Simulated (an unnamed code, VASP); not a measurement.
# AlN in two plane-wave programs

Wanted: the spread between two codes on one cell, functional and k mesh. The structure shown comes from an earlier run, which isn't shown and may have moved the atoms alone.

Main program and level: unnamed code; plane waves, with VASP 6.6.1 beside it; LDA.

### 1. Starting point

It takes space group P6_3mc (No. 186, hexagonal). The conventional cell has a = 3.199 Å, b = 3.199 Å, c = 5.124 Å, α = 90.00°, β = 90.00°, γ = 120.00°. Nearest to Al lie 4 N at 1.94 to 1.97 Å. N has 4 Al at 1.94 to 1.97 Å nearest. Farther neighbours and most contacts between anions are not listed.

### 2. The unnamed code: elastic constants, LDA

The unnamed code runs on its default PAW (the set named soft_2) files.

Elastic constants are differences of stresses under small strains, so they test the stress and the mesh.

Contents of input.yaml:

```yaml
crystal:
  lattice:
    - [3.1992161713, 0.0, 0.0]
    - [-1.5996080857, 2.7706024766, 0.0]
    - [0.0, 0.0, 5.1242203527]
  atoms:
    - { symbol: Al, position: [0.3333333333, 0.6666666667, -0.0020607079] }
    - { symbol: Al, position: [0.6666666667, 0.3333333333, 0.4979392921] }
    - { symbol: "N", position: [0.3333333333, 0.6666666667, 0.3820607079] }
    - { symbol: "N", position: [0.6666666667, 0.3333333333, 0.8820607079] }
kpoints:
  mp_grid: { grid: [9, 9, 4] }
hamiltonian:
  xc: lda
scf:
  occupations: { method: gaussian, width: 0.02 }
output:
  forces: true
  stress: true
  eigenvalues: true
basis:
  ecutwfc: 180.0
elastic:
  mode: relaxed_ion
  stencil: two_point
```

Started as:

```console
dft run input.yaml --threads 4 --pin off --max-ram 8192MiB --backend cpu --events-out ev --progress --plain --runs-dir out
```

Numbers of over 12 decimals in the logs are rounded to 6 here.

Output:

```text
Warning: basis.ecutwfc = 180 eV is below the records' recommended 420 eV, and the density's cutoff is lower with it unless basis.ecutrho_ratio is high enough to keep the records' density cutoff: compare with a run at a higher cutoff
Engine: dft, aarch64-unknown-linux-gnu
Pseudopotentials: kind: paw
Pseudopotential: Al, paw, valence charge 3, recommended cutoff 420 eV (normal), Al.paw
Pseudopotential: N, paw, valence charge 5, recommended cutoff 420 eV (normal), N.paw
Functional definition: SPW92
  exchange = slater_x
  correlation = pw_c
Crystal: 4 atoms, lattice volume = 45.420 Å³
Basis set: ecut = 180 eV, 251 PW (Γ)
Bands: 12, of which v1, the nominal top of the filled ones, is band 8 counted from 1 (7 counted from 0)
Symmetry: 12 space group operations
Space group: P63mc (ITA 186), of the structure as read, at distance tolerance 3.6e-5 Å
k-points: 36 of 324 (time reversal used)
Non-local potential: Al, projectors of the file, l = 0: 2, l = 1: 2, l = 2: 1
Non-local potential: N, projectors of the file, l = 0: 2, l = 1: 2, l = 2: 1
PAW form: soft (Blöchl's): semilocal exchange-correlation on the pseudo side does not see the compensation charge
PAW frozen core: Al, regenerated for the run's functional, and the local potential with it (the file was generated under x = pbe(κ = 0.804, μ = 0.219515), c = pbe(β = 0.066725))
PAW frozen core: N, regenerated for the run's functional, and the local potential with it (the file was generated under x = pbe(κ = 0.804, μ = 0.219515), c = pbe(β = 0.066725))
PAW one-centre angular grid: Al, 110 points (default); XC on 64 Gauss nodes
PAW one-centre angular grid: N, 110 points (default); XC on 64 Gauss nodes
Initial density: superposition of atomic densities (neutral atoms: chi_scale 0, normalization atom), corrected by the library's trained network
Initial wavefunctions: pseudopotential atomic-orbital guess
Functional: x = slater, c = lda
SCF iter   1: F=—  HF=-1768.812524 eV  |F-HF|=—  |Δ(HF+E_count)|=         —  Δρ=1.02e-1  dr2=2.96e0  ethr=1.77e-3  ⟨swp⟩=6.3  Hψ=2757  notcnv=0
preconditioner: auto → none  [insulator: Δε(μ)=2.285 eV  Ē_g=12.088 eV  σ=0.020 eV  W_gap=1.00  n_scr=8 (ndim 8)  ℏωp=22.0 eV  f_vac=0.000  D(μ)=0.00/eV (n_scr^D=0)  ε∞_Penn≈4.3]
SCF iter   2: F=—  HF=-1767.764171 eV  |F-HF|=—  |Δ(HF+E_count)|=    1.05e0  Δρ=3.40e-2  dr2=1.83e-1  ethr=1.77e-3  ⟨swp⟩=2.1  Hψ=1154  notcnv=0
SCF iter   3: F=—  HF=-1767.687304 eV  |F-HF|=—  |Δ(HF+E_count)|=   7.69e-2  Δρ=7.18e-3  dr2=6.16e-3  ethr=1.14e-3  ⟨swp⟩=2.0  Hψ=826  notcnv=0
SCF iter   4: F=—  HF=-1767.686215 eV  |F-HF|=—  |Δ(HF+E_count)|=   1.09e-3  Δρ=2.68e-4  dr2=1.05e-5  ethr=3.85e-5  ⟨swp⟩=2.7  Hψ=717  notcnv=0
SCF iter   5: F=—  HF=-1767.686222 eV  |F-HF|=—  |Δ(HF+E_count)|=   6.36e-6  Δρ=2.77e-5  dr2=1.69e-7  ethr=6.55e-8  ⟨swp⟩=2.3  Hψ=652  notcnv=0
SCF iter   6: F=—  HF=-1767.686221 eV  |F-HF|=—  |Δ(HF+E_count)|=   3.53e-7  Δρ=3.44e-6  dr2=4.22e-9  ethr=1.05e-9  ⟨swp⟩=2.6  Hψ=708  notcnv=0
SCF iter   7: F=—  HF=-1767.686221 eV  |F-HF|=—  |Δ(HF+E_count)|=   1.81e-9  Δρ=3.94e-7  dr2=3.80e-11  ethr=2.64e-11  ⟨swp⟩=2.0  Hψ=679  notcnv=0
SCF iter   8: F=—  HF=-1767.686221 eV  |F-HF|=—  |Δ(HF+E_count)|=  3.64e-12  Δρ=4.55e-8  dr2=4.39e-13  ethr=2.38e-13 (applied; sched 1.00e-12)  ⟨swp⟩=2.2  Hψ=720  notcnv=0
SCF iter   9: F=-1767.686221 eV  HF=-1767.686221 eV  |F-HF|=2.27e-13  |Δ(HF+E_count)|=  6.82e-13  Δρ=1.08e-9  dr2=4.56e-16  ethr=1.00e-12  ⟨swp⟩=3.0  Hψ=1152  notcnv=0
SCF 1 converged in 9 iterations: F = -1767.686221 eV  dr2 = 4.56e-16
  greatest PAW one-centre occupation: 0.794 electrons in one spin orbital (limit 2), on the N atom at site 3 (counted from 0), in its partial waves of l = 0
relax step   1: F+E_penalty+E_count = -1767.68622132 eV  Δ(F+E_penalty+E_count) = +0.000e0 eV  max|allowed force component| = 4.901e-4 eV/Å  Δτ_max = 0.0000 Å  (9 SCF iters, accepted)
[...]
relax step   5: F+E_penalty+E_count = -1767.68558461 eV  Δ(F+E_penalty+E_count) = +5.224e-9 eV  max|allowed force component| = 4.389e-4 eV/Å  Δτ_max = 0.0000 Å  (9 SCF iters, rejected (line search))
[...]
relax step   6: F+E_penalty+E_count = -1767.68558462 eV  Δ(F+E_penalty+E_count) = -3.731e-9 eV  max|allowed force component| = 6.991e-6 eV/Å  Δτ_max = 0.0000 Å  (9 SCF iters, accepted)
iter 1 solved again at ethr=1.00e-12 eV; its pass at ethr=3.10e-3 eV (dr2=3.75e-15 eV) is discarded
SCF iter   1: F=—  HF=-1767.685585 eV  |F-HF|=—  |Δ(HF+E_count)|=         —  Δρ=1.91e-11  dr2=9.33e-20  ethr=1.00e-12  ⟨swp⟩=2.2  Hψ=7546  notcnv=0
iter 2 did not close the SCF: its close was put off for the readings that it lacked (scf_convergence_deferred on its scf_iter line)
SCF iter   2: F=-1767.685585 eV  HF=-1767.685585 eV  |F-HF|=2.27e-13  |Δ(HF+E_count)|=    0.00e0  Δρ=1.04e-11  dr2=2.97e-20  ethr=6.25e-16 (applied; sched 1.00e-12)  ⟨swp⟩=1.1  Hψ=1173  notcnv=0
iter 3 did not close the SCF: its close was put off for the readings that it lacked (scf_convergence_deferred on its scf_iter line)
SCF iter   3: F=-1767.685585 eV  HF=-1767.685585 eV  |F-HF|=6.82e-13  |Δ(HF+E_count)|=  6.82e-13  Δρ=6.67e-12  dr2=1.16e-20  ethr=6.25e-16 (applied; sched 1.00e-12)  ⟨swp⟩=1.0  Hψ=1140  notcnv=0
iter 4 did not close the SCF: its close was put off for the readings that it lacked (scf_convergence_deferred on its scf_iter line)
SCF iter   4: F=-1767.685585 eV  HF=-1767.685585 eV  |F-HF|=2.27e-13  |Δ(HF+E_count)|=  4.55e-13  Δρ=4.36e-12  dr2=4.67e-21  ethr=6.25e-16 (applied; sched 1.00e-12)  ⟨swp⟩=1.0  Hψ=1140  notcnv=0
iter 5 did not close the SCF: its close was put off for the readings that it lacked (scf_convergence_deferred on its scf_iter line)
SCF iter   5: F=-1767.685585 eV  HF=-1767.685585 eV  |F-HF|=2.27e-13  |Δ(HF+E_count)|=  2.27e-13  Δρ=1.24e-12  dr2=3.68e-22  ethr=6.25e-16 (applied; sched 1.00e-12)  ⟨swp⟩=1.0  Hψ=1140  notcnv=0
SCF iter   6: F=-1767.685585 eV  HF=-1767.685585 eV  |F-HF|=0.00e0  |Δ(HF+E_count)|=  2.27e-13  Δρ=5.57e-13  dr2=7.96e-23  ethr=1.00e-12  ⟨swp⟩=1.0  Hψ=2660  notcnv=0
SCF 36 converged in 6 iterations: F = -1767.685585 eV  dr2 = 7.96e-23
SCF converged after 7 iterations
Free energy (F): -1767.686221 eV
Harris-Foulkes:  -1767.686221 eV  (|F-HF|=4.55e-13)
Internal energy: -1767.686221 eV  (E = F + TS)
E sigma→0 (E₀):  -1767.686221 eV
Fermi energy:    7.598366 eV
--- Per-component energies (eV) ---
  E_band       = 15.349809
  E_kinetic    = 318.755077
  E_local      = -434.959083  (includes V_loc(G=0)·N_el)
  E_nonlocal   = 95.298436
  E_hartree    = 147.469154
  E_xc         = -204.754068
  E_vxc        = -220.039417  (∫ρ·V_xc dr)
  E_paw        = -1114.255867  (= ΣΔE_a)
  E_vpaw       = -38.656927  (= ΣTr[D̂ρ^β])
  E_aug_tail   = 0.013415  (compensation charges beyond the density's cutoff)
  E_ewald      = -575.524806
  E_core_change = 0.271521  (= ΣΔE_core)
  E_smearing   = -0.000000  (= −TS)
  E_closure    = -0.000000  (closes the sum)
  Σ components = -1767.686221   (vs F -1767.686221, Δ=0.00e0)
--- Forces (eV/Å), atoms counted from 1 ---
  atom   1  Al     0.00000000    -0.00000000     0.00017624
  atom   2  Al    -0.00000000     0.00000000     0.00017624
  atom   3  N      0.00000000    -0.00000000     0.00017627
  atom   4  N     -0.00000000     0.00000000     0.00017627
  max |Σ_I F_I| component: 7.05e-4 eV/Å
--- Stress (GPa, compression-positive) ---
        0.004623       0.000000      -0.000000
        0.000000       0.004623       0.000000
        0.000000       0.000000      -0.013242
  P = ⅓ Tr σ = -0.0013 GPa (-0.013 kbar)
--- Band table (eV; the first three rows and the last of 36) ---
  k-point 0: bands = [... 4 lower, 5.6543, 6.1654, 6.1654, 6.2526, 8.9356, 11.6898, 16.4981, 16.8456]
  k-point 1: bands = [... 4 lower, 5.5637, 5.5637, 6.1094, 6.1094, 10.1568, 11.8541, 16.3131, 16.7985]
  k-point 2: bands = [... 4 lower, 5.6402, 5.6402, 5.6402, 5.6402, 11.6011, 11.6011, 15.9798, 15.9798]
  k-point 35: bands = [... 4 lower, 2.8885, 2.8885, 5.4635, 5.4635, 13.2719, 13.2719, 13.4108, 13.4108]
--- Elastic constants: 3 strain directions × 2 members + reference (group order 12) ---
  dense FFT box of the reference and of every strained cell: 15×15×24
  strains applied: 11, 33, 23; error gains: componentwise 1.00 (the most a stress slope's error grows in a printed constant), spectral 1.41 (1 for all six strains in a standard setting)
  reference relaxed by the batch: 3 steps; max|allowed force component| 4.90e-4 eV/Å at the deck's positions, 1.03e-8 at the last accepted step, 1.09e-8 by the solve of record
  largest displacement 3.1e-5 Å; the constants are those of the deck's cell at these positions:
  atoms:
    - { symbol: Al, position: [0.333333, 0.666667, -0.00206682] }
    - { symbol: Al, position: [0.666667, 0.333333, 0.497933] }
    - { symbol: N, position: [0.333333, 0.666667, 0.382067] }
    - { symbol: N, position: [0.666667, 0.333333, 0.882067] }
  C = ∂σ_k/∂η_j (tension-positive GPa; Voigt order 11 22 33 23 13 12):
       281.372     96.622    102.213      0.000     -0.000      0.000
        96.622    281.372    102.213      0.000     -0.000     -0.000
        80.193     80.193    398.139      0.000     -0.000      0.000
        -0.000      0.000      0.000    114.274     -0.000      0.000
         0.000     -0.000     -0.000     -0.000    114.274      0.000
        -0.000      0.000     -0.000     -0.000     -0.000     92.375
  reference stress σ⁰ (GPa):     -0.005     -0.005      0.013     -0.000      0.000     -0.000
  C* (energy form; C + prestress term) asymmetry max|C*_kj − C*_jk| = 2.200e1 GPa — a small one proves nothing (zero by symmetry where the batch's group is 432, −43m or m−3m); a large one is finite-difference/SCF noise where every solve meets its electron count
  moduli (Voigt/Reuss/Hill, GPa): K = 168.77/165.37/167.07   G = 109.64/107.03/108.33   E = 267.24   ν = 0.233
  mechanically stable: yes (min eigenvalue of sym C = 92.38 GPa)
  strain η (Voigt 11):  stress-route row diagonal C_11 = 281.37 GPa, energy-path curvature d²(F+E_count+ΔE)/dδ²/Ω₀ = 750.48 GPa
         δ    σ_11 (GPa)             F (eV)   n_scf  n_hpsi   n_pw
    -2.000e-3      -0.5532       -1767.7145307       6   12271    264   relax 4 steps, max|allowed force component| 3.99e-6 eV/Å
     2.000e-3       0.5723       -1767.7091249       6   12267    264   relax 3 steps, max|allowed force component| 2.36e-5 eV/Å
  strain η (Voigt 33):  stress-route row diagonal C_33 = 398.14 GPa, energy-path curvature d²(F+E_count+ΔE)/dδ²/Ω₀ = 819.60 GPa
         δ    σ_33 (GPa)             F (eV)   n_scf  n_hpsi   n_pw
    -2.000e-3      -0.8279       -1767.6599807       6    5890    264   relax 3 steps, max|allowed force component| 2.61e-7 eV/Å
     2.000e-3       0.7646       -1767.6737552       6    5887    264   relax 3 steps, max|allowed force component| 6.83e-7 eV/Å
  strain η (Voigt 23):  stress-route row diagonal C_44 = 114.27 GPa, energy-path curvature d²(F+E_count+ΔE)/dδ²/Ω₀ = 216.76 GPa
         δ    σ_23 (GPa)             F (eV)   n_scf  n_hpsi   n_pw
    -2.000e-3      -0.2285       -1767.6855846       6   15582    264   relax 7 steps, max|allowed force component| 2.31e-5 eV/Å
     2.000e-3       0.2286       -1767.6855846       6   15571    264   relax 6 steps, max|allowed force component| 6.99e-6 eV/Å
```

Elapsed: 21 s, on 4 threads of Arm Neoverse N1, shared host; peak memory 0.3 GiB.

The column dr2 measures how far the density is from self-consistency, as an energy; F and HF (Harris–Foulkes) agree once it is small.

(Continued in part 2 of 2.)

[Lines on the potential files, build, host, timing and source positions are cut from VASP's logs without a mark.]

[Logs are printed without paths, hosts, clocks, repeated set-up lines and the standing remarks that a program may print on its own settings, such as how far it seeks lower states.]

[Hosts, paths, dates, database ids (printed as entryN), source tags and the programs' standing remarks are cut or masked in the printed files.]

[VASP runs that did not converge can be left out without a line of their own.]
